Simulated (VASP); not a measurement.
# LiRhF2 (C2/m) in VASP: notebook

The runs below take LiRhF2 through single point, with PBEsol.

Program: VASP 6.6.1. These are calculated values, not measurements. Logs are shortened: lines on timing, memory, paths and dates and some standing lists are left out, and cuts for length are marked.

## (1) The cell of the first run

The structure is monoclinic, space group C2/m (No. 12). Conventional cell: a = 5.221 Å, b = 3.095 Å, c = 6.165 Å, α = 90.00°, β = 90.84°, γ = 90.00°. Within 2.8 Å of Li (site symmetry 2/m) lie 6 F at 2.08 to 2.13 Å. Rh (site symmetry 2/m) has 2 F at 2.14 Å within 2.8 Å. Within 2.8 Å of F (site symmetry m) lie 3 Li at 2.08 to 2.13 Å and 1 Rh at 2.14 Å.

## (2) Single point, PBEsol, collinear spin, ferromagnetic start (Ag replaced by Rh, lengths x 0.995, strained)

Contents of INCAR:

```
SYSTEM = LiRhF2
ALGO = Normal
EDIFF = 1E-6
ENCUT = 520
GGA = PS
ISIF = 2
ISMEAR = 0
ISPIN = 2
LASPH = .True.
LCHARG = .True.
LELF = .True.
LMAXMIX = 4
LORBIT = 11
LREAL = .False.
LVHAR = .True.
LWAVE = .False.
MAGMOM = 0 1 0 0
NBANDS = 28
NELM = 150
PREC = Accurate
SIGMA = 0.1
```

Contents of KPOINTS:

```
k-points
0
Gamma
  6 6 4
  0 0 0
```

Contents of POSCAR:

```
LiRhF2
1.0
    2.6103343326     -1.5476805878      0.0058940509
    2.6103343326      1.5476805878      0.0058940509
   -0.1047304121      0.0000000000      6.1644532807
Li Rh F
1 1 2
Direct
    0.5000000000      0.5000000000      0.5000000000
    0.0000000000      0.0000000000      0.0000000000
    0.8277274545      0.8277274545      0.3120326689
    0.1722725455      0.1722725455      0.6879673311
```

Potentials or basis: VASP PAW PBE potentials, release 64 (Li_sv, Rh_pv, F).

Started as:

```bash
$ cat potpaw_PBE.64/Li_sv/POTCAR potpaw_PBE.64/Rh_pv/POTCAR potpaw_PBE.64/F/POTCAR > POTCAR
$ mpirun -np 1 vasp_std > vasp.out
```

OUTCAR:

```text
SYSTEM = LiRhF2
   EDIFF = 1E-6
   ENCUT = 520
   GGA = PS
   ISIF = 2
   ISMEAR = 0
   ISPIN = 2
   LASPH = .True.
   LORBIT = 11
   LREAL = .False.
   NELM = 150
   PREC = Accurate

 ion  position               nearest neighbor table
   1  0.500  0.500  0.500-   3 2.08   4 2.08   4 2.13   4 2.13   3 2.13   3 2.13
   2  0.000  0.000  0.000-   3 2.14   4 2.14
   3  0.828  0.828  0.312-   1 2.08   1 2.13   1 2.13   2 2.14
   4  0.172  0.172  0.688-   1 2.08   1 2.13   1 2.13   2 2.14

  LATTYP: Found a base centered monoclinic cell.
 ALAT       =     5.2206819738
 B/A-ratio  =     0.5929036075
 C/A-ratio  =     1.1809458805
 COS(beta)  =    -0.0147292771

  Lattice vectors:

 A1 = (   2.6103343326,  -1.5476805878,   0.0058940509)
 A2 = (   2.6103343326,   1.5476805878,   0.0058940509)
 A3 = (  -0.1047304121,   0.0000000000,   6.1644532807)

Analysis of symmetry for initial positions (statically):
=====================================================================
 Subroutine PRICEL returns:
 Original cell was already a primitive cell.

 Routine SETGRP: Setting up the symmetry group for a
 base centered monoclinic supercell.

 Subroutine GETGRP returns: Found  4 space group operations
 (whereof  4 operations were pure point group operations)
 out of a pool of  4 trial point group operations.

The static configuration has the point symmetry C_2h.

Analysis of symmetry for dynamics (positions and initial velocities):
=====================================================================
 Subroutine PRICEL returns:
 Original cell was already a primitive cell.

 Routine SETGRP: Setting up the symmetry group for a
 base centered monoclinic supercell.

 Subroutine GETGRP returns: Found  4 space group operations
 (whereof  4 operations were pure point group operations)
 out of a pool of  4 trial point group operations.

The dynamic configuration has the point symmetry C_2h.

Analysis of structural, dynamic, and magnetic symmetry:
=====================================================================
 Subroutine PRICEL returns:
 Original cell was already a primitive cell.

 Routine SETGRP: Setting up the symmetry group for a
 base centered monoclinic supercell.

 Subroutine GETGRP returns: Found  4 space group operations
 (whereof  4 operations were pure point group operations)
 out of a pool of  4 trial point group operations.

The overall configuration has the point symmetry C_2h.

 Subroutine INISYM returns: Found  4 space group operations
 (whereof  4 operations are pure point group operations),
 and found     1 'primitive' translations

----------------------------------------------------------------------------------------

                                     Primitive cell

  volume of cell :      49.8102

  direct lattice vectors                    reciprocal lattice vectors
     2.610334333 -1.547680588  0.005894051     0.191538997 -0.323064077  0.003254134
     2.610334333  1.547680588  0.005894051     0.191538997  0.323064077  0.003254134
    -0.104730412  0.000000000  6.164453281    -0.000366274  0.000000000  0.162214165

  length of vectors
     3.034665594  3.034665594  6.165342870     0.375590434  0.375590434  0.162214578

  position of ions in fractional coordinates (direct lattice)
     0.500000000  0.500000000  0.500000000
     0.000000000  0.000000000  0.000000000
     0.827727454  0.827727454  0.312032669
     0.172272546  0.172272546  0.687967331

  ion indices of the primitive-cell ions
   primitive index   ion index
                 1           1
                 2           2
                 3           3
                 4           4

----------------------------------------------------------------------------------------

 KPOINTS: k-points

Automatic generation of k-mesh.
 Grid dimensions read from file:
 generate k-points for:    6    6    4

 Generating k-lattice:

  Cartesian coordinates                     Fractional coordinates (reciprocal lattice)
     0.031923166 -0.053844013  0.000542356     0.166666667 -0.000000000 -0.000000000
     0.031923166  0.053844013  0.000542356    -0.000000000  0.166666667 -0.000000000
    -0.000091569  0.000000000  0.040553541     0.000000000  0.000000000  0.250000000

  Length of vectors
     0.062598406  0.062598406  0.040553645

  Shift w.r.t. Gamma in fractional coordinates (k-lattice)
     0.000000000  0.000000000  0.000000000

 Subroutine IBZKPT returns following result:
 ===========================================

 Found     47 irreducible k-points:

 Following reciprocal coordinates:
            Coordinates               Weight
  0.000000  0.000000  0.000000      1.000000
  0.166667  0.000000  0.000000      4.000000
  0.333333  0.000000 -0.000000      4.000000
  0.500000  0.000000  0.000000      2.000000
  0.166667  0.166667  0.000000      2.000000
  0.333333  0.166667 -0.000000      4.000000
[... 16 lines left out ...]
 -0.333333  0.166667  0.250000      4.000000
 -0.166667  0.166667  0.250000      4.000000
 [... further k-points ...]
   k-points           NKPTS =     47   k-points in BZ     NKDIM =     47   number of bands    NBANDS=     28
   number of dos      NEDOS =    301   number of ions     NIONS =      4
   total plane-waves  NPLWV =  27648
   dimension x,y,z NGX =    24 NGY =   24 NGZ =   48
   dimension x,y,z NGXF=    48 NGYF=   48 NGZF=   96
   ions per type =               1   1   2
   NGX,Y,Z   is equivalent  to a cutoff of  13.15, 13.15, 12.94 a.u.
   NGXF,Y,Z  is equivalent  to a cutoff of  26.30, 26.30, 25.89 a.u.
 SYSTEM =  LiRhF2
   PREC   = accura    normal or accurate (medium, high low for compatibility)
   ISTART =      0    job   : 0-new  1-cont  2-samecut
   ICHARG =      2    charge: 1-file 2-atom 10-const
   ISPIN  =      2    spin polarized calculation?
   LNONCOLLINEAR =      F non collinear calculations
   LSORBIT =      F    spin-orbit coupling
   LASPH  =      T    aspherical Exc in radial PAW
   ENCUT  =  520.0 eV  38.22 Ry    6.18 a.u.   5.64  5.64 11.46*2*pi/ulx,y,z
   NELM   =    150;   NELMIN=  2; NELMDL= -5     # of ELM steps
   EDIFF  = 0.1E-05   stopping-criterion for ELM
   LREAL  =      F    real-space projection
   EDIFFG = 0.1E-04   stopping-criterion for IOM
   NSW    =      0    number of steps for IOM
   IBRION =     -1    ionic relax: 0-MD 1-quasi-New 2-CG
   NFREE  =      0    steps in history (QN), initial steepest desc. (CG)
   ISIF   =      2    stress and relaxation
   ISYM   =      2    0-nonsym 1-usesym 2-fastsym
   POTIM  = 0.5000    time-step for ionic-motion
   TEBEG  =    0.0;   TEEND  =   0.0 temperature during run
   PSTRESS=    0.0 pullay stress
   NELECT =      32.0000    total number of electrons
   NUPDOWN=      -1.0000    fix difference up-down
   EMIN   =  10.00;   EMAX   =-10.00  energy-range for DOS
   EFERMI =   0.00;   METHOD = LEGACY
   ISMEAR =     0;   SIGMA  =   0.10  broadening in eV -4-tet -1-fermi 0-gaus
   EFERMI_NEDOS =   21; number of points for ismear=-14 and -15
   IALGO  =     38    algorithm
   IMIX   =      4    mixing-type and parameters
     AMIX     =   0.40;   BMIX     =  1.00
     AMIX_MAG =   1.60;   BMIX_MAG =  1.00
  volume/ion in A,a.u.               =      12.45        84.03
  Fermi-wavevector in a.u.,A,eV,Ry     =   1.412598  2.669423 27.149516  1.995433
  Thomas-Fermi vector in A             =   2.534330
   LORBIT       =     11    0 simple, 1 ext, 2 COOP (PROOUT), +10 PAW based schemes
   GGA     = PS    functional components
   LHFCALC =     F    Hartree Fock is set to
   AEXX    =    0.0000 exact exchange contribution
   IVDW    =     0    specifies the selected vdW correction
   LEPSILON=     F    determine dielectric tensor
   LRPA    =     F    only Hartree local field effects (RPA)
 spin polarized calculation
 Gauss-broadening in eV      SIGMA  =   0.10
  energy-cutoff  :      520.00
  volume of cell :       49.81
 maximum number of plane-waves:      1354
 NGX is ok and might be reduce to    24
   NGX = 11   NGY = 11   NGZ = 23

 number of electron      32.0000002 magnetization       0.8902441

 Free energy of the ion-electron system (eV)
  ---------------------------------------------------
  ext. energy  EPLUGINS =         0.00000000
  ---------------------------------------------------
  free energy    TOTEN  =       -20.00315297 eV

  energy without entropy =      -19.98137282  energy(sigma->0) =      -19.99226290

 E-fermi :   2.7740     XC(G=0): -10.4548

 val. band max:        2.7721749307   @ k =  -0.1667  -0.0000   0.2500
 cond. band min:       2.7775965394   @ k =  -0.3333   0.5000   0.2500
 fundamental gap:      0.0054216087
 Fermi energy:         2.7739505282

 spin component 1

 k-point     1 :       0.0000    0.0000    0.0000
  band No.  band energies     occupation
      1     -43.4682      1.00000
      2     -43.0109      1.00000
      3     -42.9840      1.00000
      4     -40.7554      1.00000
      5     -20.0348      1.00000
      6     -19.7390      1.00000
[... 20 lines left out ...]
     27      22.9755      0.00000
     28      23.1250      0.00000

 k-point     2 :       0.1667    0.0000    0.0000
  band No.  band energies     occupation
      1     -43.4712      1.00000
      2     -43.0386      1.00000
      3     -42.9915      1.00000
      4     -40.7512      1.00000
      5     -19.9741      1.00000
      6     -19.6985      1.00000
[... 20 lines left out ...]
     27      20.9952      0.00000
     28      23.1505      0.00000

 k-point     3 :       0.3333    0.0000   -0.0000
  band No.  band energies     occupation
      1     -43.4793      1.00000
      2     -43.0958      1.00000
      3     -43.0019      1.00000
      4     -40.7427      1.00000
      5     -19.8437      1.00000
      6     -19.6212      1.00000
[... 616 lines left out ...]
      3     -43.0166      1.00000
      4     -40.7384      1.00000
      5     -19.7434      1.00000
      6     -19.6168      1.00000
[... 20 lines left out ...]
     27      20.5090      0.00000
     28      21.0607      0.00000

 k-point    24 :      -0.1667    0.1667    0.2500
  band No.  band energies     occupation
      1     -43.4726      1.00000
      2     -43.0823      1.00000
      3     -43.0012      1.00000
      4     -40.7450      1.00000
      5     -19.8499      1.00000
      6     -19.6737      1.00000
[... 20 lines left out ...]
     27      20.9452      0.00000
     28      22.2098      0.00000

 [... further k-points ...]

 spin component 2

 k-point     1 :       0.0000    0.0000    0.0000
  band No.  band energies     occupation
      1     -42.8666      1.00000
      2     -42.4162      1.00000
      3     -42.3521      1.00000
      4     -40.7552      1.00000
      5     -20.0035      1.00000
      6     -19.7080      1.00000
[... 20 lines left out ...]
     27      23.1653      0.00000
     28      23.2081      0.00000

 k-point     2 :       0.1667    0.0000    0.0000
  band No.  band energies     occupation
      1     -42.8677      1.00000
      2     -42.4436      1.00000
      3     -42.3626      1.00000
      4     -40.7510      1.00000
      5     -19.9427      1.00000
      6     -19.6673      1.00000
[... 20 lines left out ...]
     27      21.1600      0.00000
     28      23.2190      0.00000

 k-point     3 :       0.3333    0.0000   -0.0000
  band No.  band energies     occupation
      1     -42.8715      1.00000
      2     -42.5016      1.00000
      3     -42.3779      1.00000
      4     -40.7425      1.00000
      5     -19.8120      1.00000
      6     -19.5900      1.00000
[... 616 lines left out ...]
      3     -42.3940      1.00000
      4     -40.7382      1.00000
      5     -19.7116      1.00000
      6     -19.5854      1.00000
[... 20 lines left out ...]
     27      20.5952      0.00000
     28      21.1430      0.00000

 k-point    24 :      -0.1667    0.1667    0.2500
  band No.  band energies     occupation
      1     -42.8671      1.00000
      2     -42.4889      1.00000
      3     -42.3737      1.00000
      4     -40.7448      1.00000
      5     -19.8184      1.00000
      6     -19.6423      1.00000
[... 20 lines left out ...]
     27      21.0525      0.00000
     28      22.2820      0.00000

 [... further k-points ...]

------------------------ aborting loop because EDIFF is reached ----------------------------------------

  FORCE on cell =-STRESS in cart. coord.  units (eV):
  Direction    XX          YY          ZZ          XY          YZ          ZX
  --------------------------------------------------------------------------------------
  -------------------------------------------------------------------------------------
  Total       -5.4654326     -4.7481005     -4.2204467      0.0000000      0.0000000      2.9810953
  in kB     -175.7990123   -152.7255850   -135.7532731      0.0000000      0.0000000     95.8887703
  external PRESSURE =    -154.7592902 kB  Pullay stress =       0.0000000 kB

 VOLUME and BASIS-vectors are now :
 -----------------------------------------------------------------------------
  energy-cutoff  :      520.00
  volume of cell :       49.81
      direct lattice vectors                 reciprocal lattice vectors
     2.610334333 -1.547680588  0.005894051     0.191538997 -0.323064077  0.003254134
     2.610334333  1.547680588  0.005894051     0.191538997  0.323064077  0.003254134
    -0.104730412  0.000000000  6.164453281    -0.000366274  0.000000000  0.162214165

 POSITION                                       TOTAL-FORCE (eV/Angst)
 -----------------------------------------------------------------------------------
      2.55797      0.00000      3.08812        -0.000000     -0.000000      0.000000
      0.00000      0.00000      0.00000        -0.000000      0.000000      0.000000
      4.28861      0.00000      1.93327         0.797396      0.000000     -0.294931
      0.82733      0.00000      4.24297        -0.797396      0.000000      0.294931
 -----------------------------------------------------------------------------------
    total drift:                               -0.000000      0.000000      0.000000

  FREE ENERGIE OF THE ION-ELECTRON SYSTEM (eV)
  ---------------------------------------------------
  free  energy   TOTEN  =       -20.0031529698 eV

  energy  without entropy=      -19.9813728234  energy(sigma->0) =      -19.99226290

 total charge

# of ion       s       p       d       tot
------------------------------------------
    1        2.007   0.036   0.000   2.042
    2        0.244   6.104   6.998  13.346
    3        1.731   4.315   0.000   6.046
    4        1.731   4.315   0.000   6.046
--------------------------------------------------
tot          5.713  14.769   6.998  27.480

 magnetization (x)

# of ion       s       p       d       tot
------------------------------------------
    1        0.000   0.000   0.000   0.000
    2        0.014   0.005   0.794   0.813
    3        0.001   0.015   0.000   0.016
    4        0.001   0.015   0.000   0.016
--------------------------------------------------
tot          0.015   0.035   0.794   0.844
```

Run time: 2 min. Hardware: 1 thread of AMD EPYC 7R13 (Zen 3), shared host; peak memory 0.22 GiB.

Results:

```yaml
Free_energy: -20.0032 eV
Largest_force: 0.850 eV/Å
Net_moment: 0.89 μB per cell
Site_moments: Li +0.00; Rh +0.81; F +0.02 μB
Valence_electrons_inside_the_program's_atomic_spheres: Li 2.04; Rh 13.35; F 6.05
```

Forces in eV/Å, atoms in the order of the input:
```
Li   0.000  0.000  0.000
Rh   0.000  0.000  0.000
F    0.797  0.000 -0.295
F   -0.797  0.000  0.295
```

Caveat: the k points lie up to 0.39 Å⁻¹ apart; the cell differs from its parent crystal (Ag replaced by Rh, lengths x 0.995, strained); the cutoff is under 1.25 times the usual one of these potentials, so pressure, stress and relaxed cells hold a basis-set (Pulay) error; the PAW data sets were made with another functional, which shifts forces and pressure a little.

## (3) Single point, PBEsol, collinear spin, ferromagnetic start (Ag replaced by Rh, lengths x 0.995, strained)

Contents of INCAR:

```
SYSTEM = LiRhF2
  PREC = Accurate
  ENCUT = 520
  EDIFF = 1E-7
  ISMEAR = 0
  SIGMA = 0.1
  LREAL = .FALSE.
  LASPH = .TRUE.
  NELM = 150
  ALGO = Normal
  ISIF = 2
  LWAVE = .FALSE.
  LCHARG = .FALSE.
  ISPIN = 2
  MAGMOM = 0 1 0 0
  LORBIT = 11
  LMAXMIX = 4
  GGA = PS
  NBANDS = 28
```

Contents of KPOINTS:

```
Automatic mesh
0
G
  6 6 4
  0 0 0
```

Contents of POSCAR:

```
LiRhF2
1.0
    2.6557915485     -1.5526358247      0.0000000000
    2.6557915485      1.5526358247      0.0000000000
   -0.1204960050      0.0000000000      6.1744826799
Li Rh F
1 1 2
Direct
    0.5000000000      0.5000000000      0.5000000000
    0.0000000000      0.0000000000      0.0000000000
    0.8283040000      0.8283040000      0.3189880000
    0.1716960000      0.1716960000      0.6810120000
```

Potentials or basis: VASP PAW PBE potentials, release 64 (Li_sv, Rh_pv, F).

Started as:

```bash
$ cat potpaw_PBE.64/Li_sv/POTCAR potpaw_PBE.64/Rh_pv/POTCAR potpaw_PBE.64/F/POTCAR > POTCAR
$ mpirun -np 1 vasp_std > vasp.out
```

Run time: 2 min. Hardware: 1 thread of AMD EPYC 7R13 (Zen 3), shared host; peak memory 0.22 GiB.

Results (log left out):

| Property | Result |
| --- | --- |
| Free energy | -19.8287 eV |
| Largest force | 1.113 eV/Å |
| Net moment | 0.90 μB per cell |
| Site moments | Li +0.00; Rh +0.82; F +0.01 μB |
| Valence electrons inside the program's atomic spheres | Li 2.04; Rh 13.31; F 6.04 |

Forces in eV/Å, atoms in the order of the input:
```
Li   0.000  0.000  0.000
Rh   0.000  0.000  0.000
F    0.846  0.000 -0.724
F   -0.846  0.000  0.724
```

Levels at points of the mesh, in eV from the Fermi level:
Spin up:
| k point | band 14 | band 15 | band 16 | band 17 | band 18 | band 19 | band 20 | band 21 |
| --- | --- | --- | --- | --- | --- | --- | --- | --- |
| (0.00, 0.00, 0.00) | -1.48 | -1.45 | -0.71 | -0.46 | 1.56 | 5.55 | 8.85 | 13.01 |
| (0.50, 0.00, 0.00) | -1.26 | -0.74 | 0.11 | 0.50 | 3.87 | 6.70 | 10.31 | 10.45 |
| (0.50, 0.50, 0.00) | -0.85 | -0.47 | 0.15 | 0.49 | 4.23 | 6.82 | 9.33 | 10.53 |
| (0.00, 0.00, 0.50) | -1.46 | -1.44 | -0.73 | -0.44 | 2.27 | 4.79 | 9.72 | 11.56 |
| (0.50, 0.00, 0.50) | -1.14 | -0.69 | 0.11 | 0.54 | 3.72 | 7.04 | 8.75 | 12.08 |
| (0.50, 0.50, 0.50) | -0.75 | -0.53 | 0.15 | 0.24 | 4.32 | 6.63 | 9.70 | 10.17 |
Spin down:
| k point | band 12 | band 13 | band 14 | band 15 | band 16 | band 17 | band 18 | band 19 | band 20 | band 21 |
| --- | --- | --- | --- | --- | --- | --- | --- | --- | --- | --- |
| (0.00, 0.00, 0.00) | -2.97 | -2.34 | -0.94 | -0.92 | -0.03 | 0.12 | 1.90 | 5.65 | 8.91 | 13.10 |
| (0.50, 0.00, 0.00) | -3.16 | -1.95 | -0.77 | -0.14 | 0.73 | 1.00 | 4.02 | 6.98 | 10.50 | 10.53 |
| (0.50, 0.50, 0.00) | -3.39 | -2.34 | -0.33 | 0.07 | 0.77 | 0.95 | 4.39 | 7.14 | 9.39 | 10.57 |
| (0.00, 0.00, 0.50) | -3.12 | -2.15 | -0.94 | -0.91 | -0.03 | 0.13 | 2.59 | 4.88 | 9.77 | 11.65 |
| (0.50, 0.00, 0.50) | -3.57 | -1.86 | -0.65 | -0.12 | 0.73 | 1.05 | 3.87 | 7.37 | 8.83 | 12.14 |
| (0.50, 0.50, 0.50) | -3.17 | -2.31 | -0.23 | 0.01 | 0.69 | 0.76 | 4.50 | 6.94 | 9.76 | 10.25 |

Caveat: the k points lie up to 0.39 Å⁻¹ apart; the cell differs from its parent crystal (Ag replaced by Rh, lengths x 0.995, strained); the cutoff is under 1.25 times the usual one of these potentials, so pressure, stress and relaxed cells hold a basis-set (Pulay) error; the PAW data sets were made with another functional, which shifts forces and pressure a little.
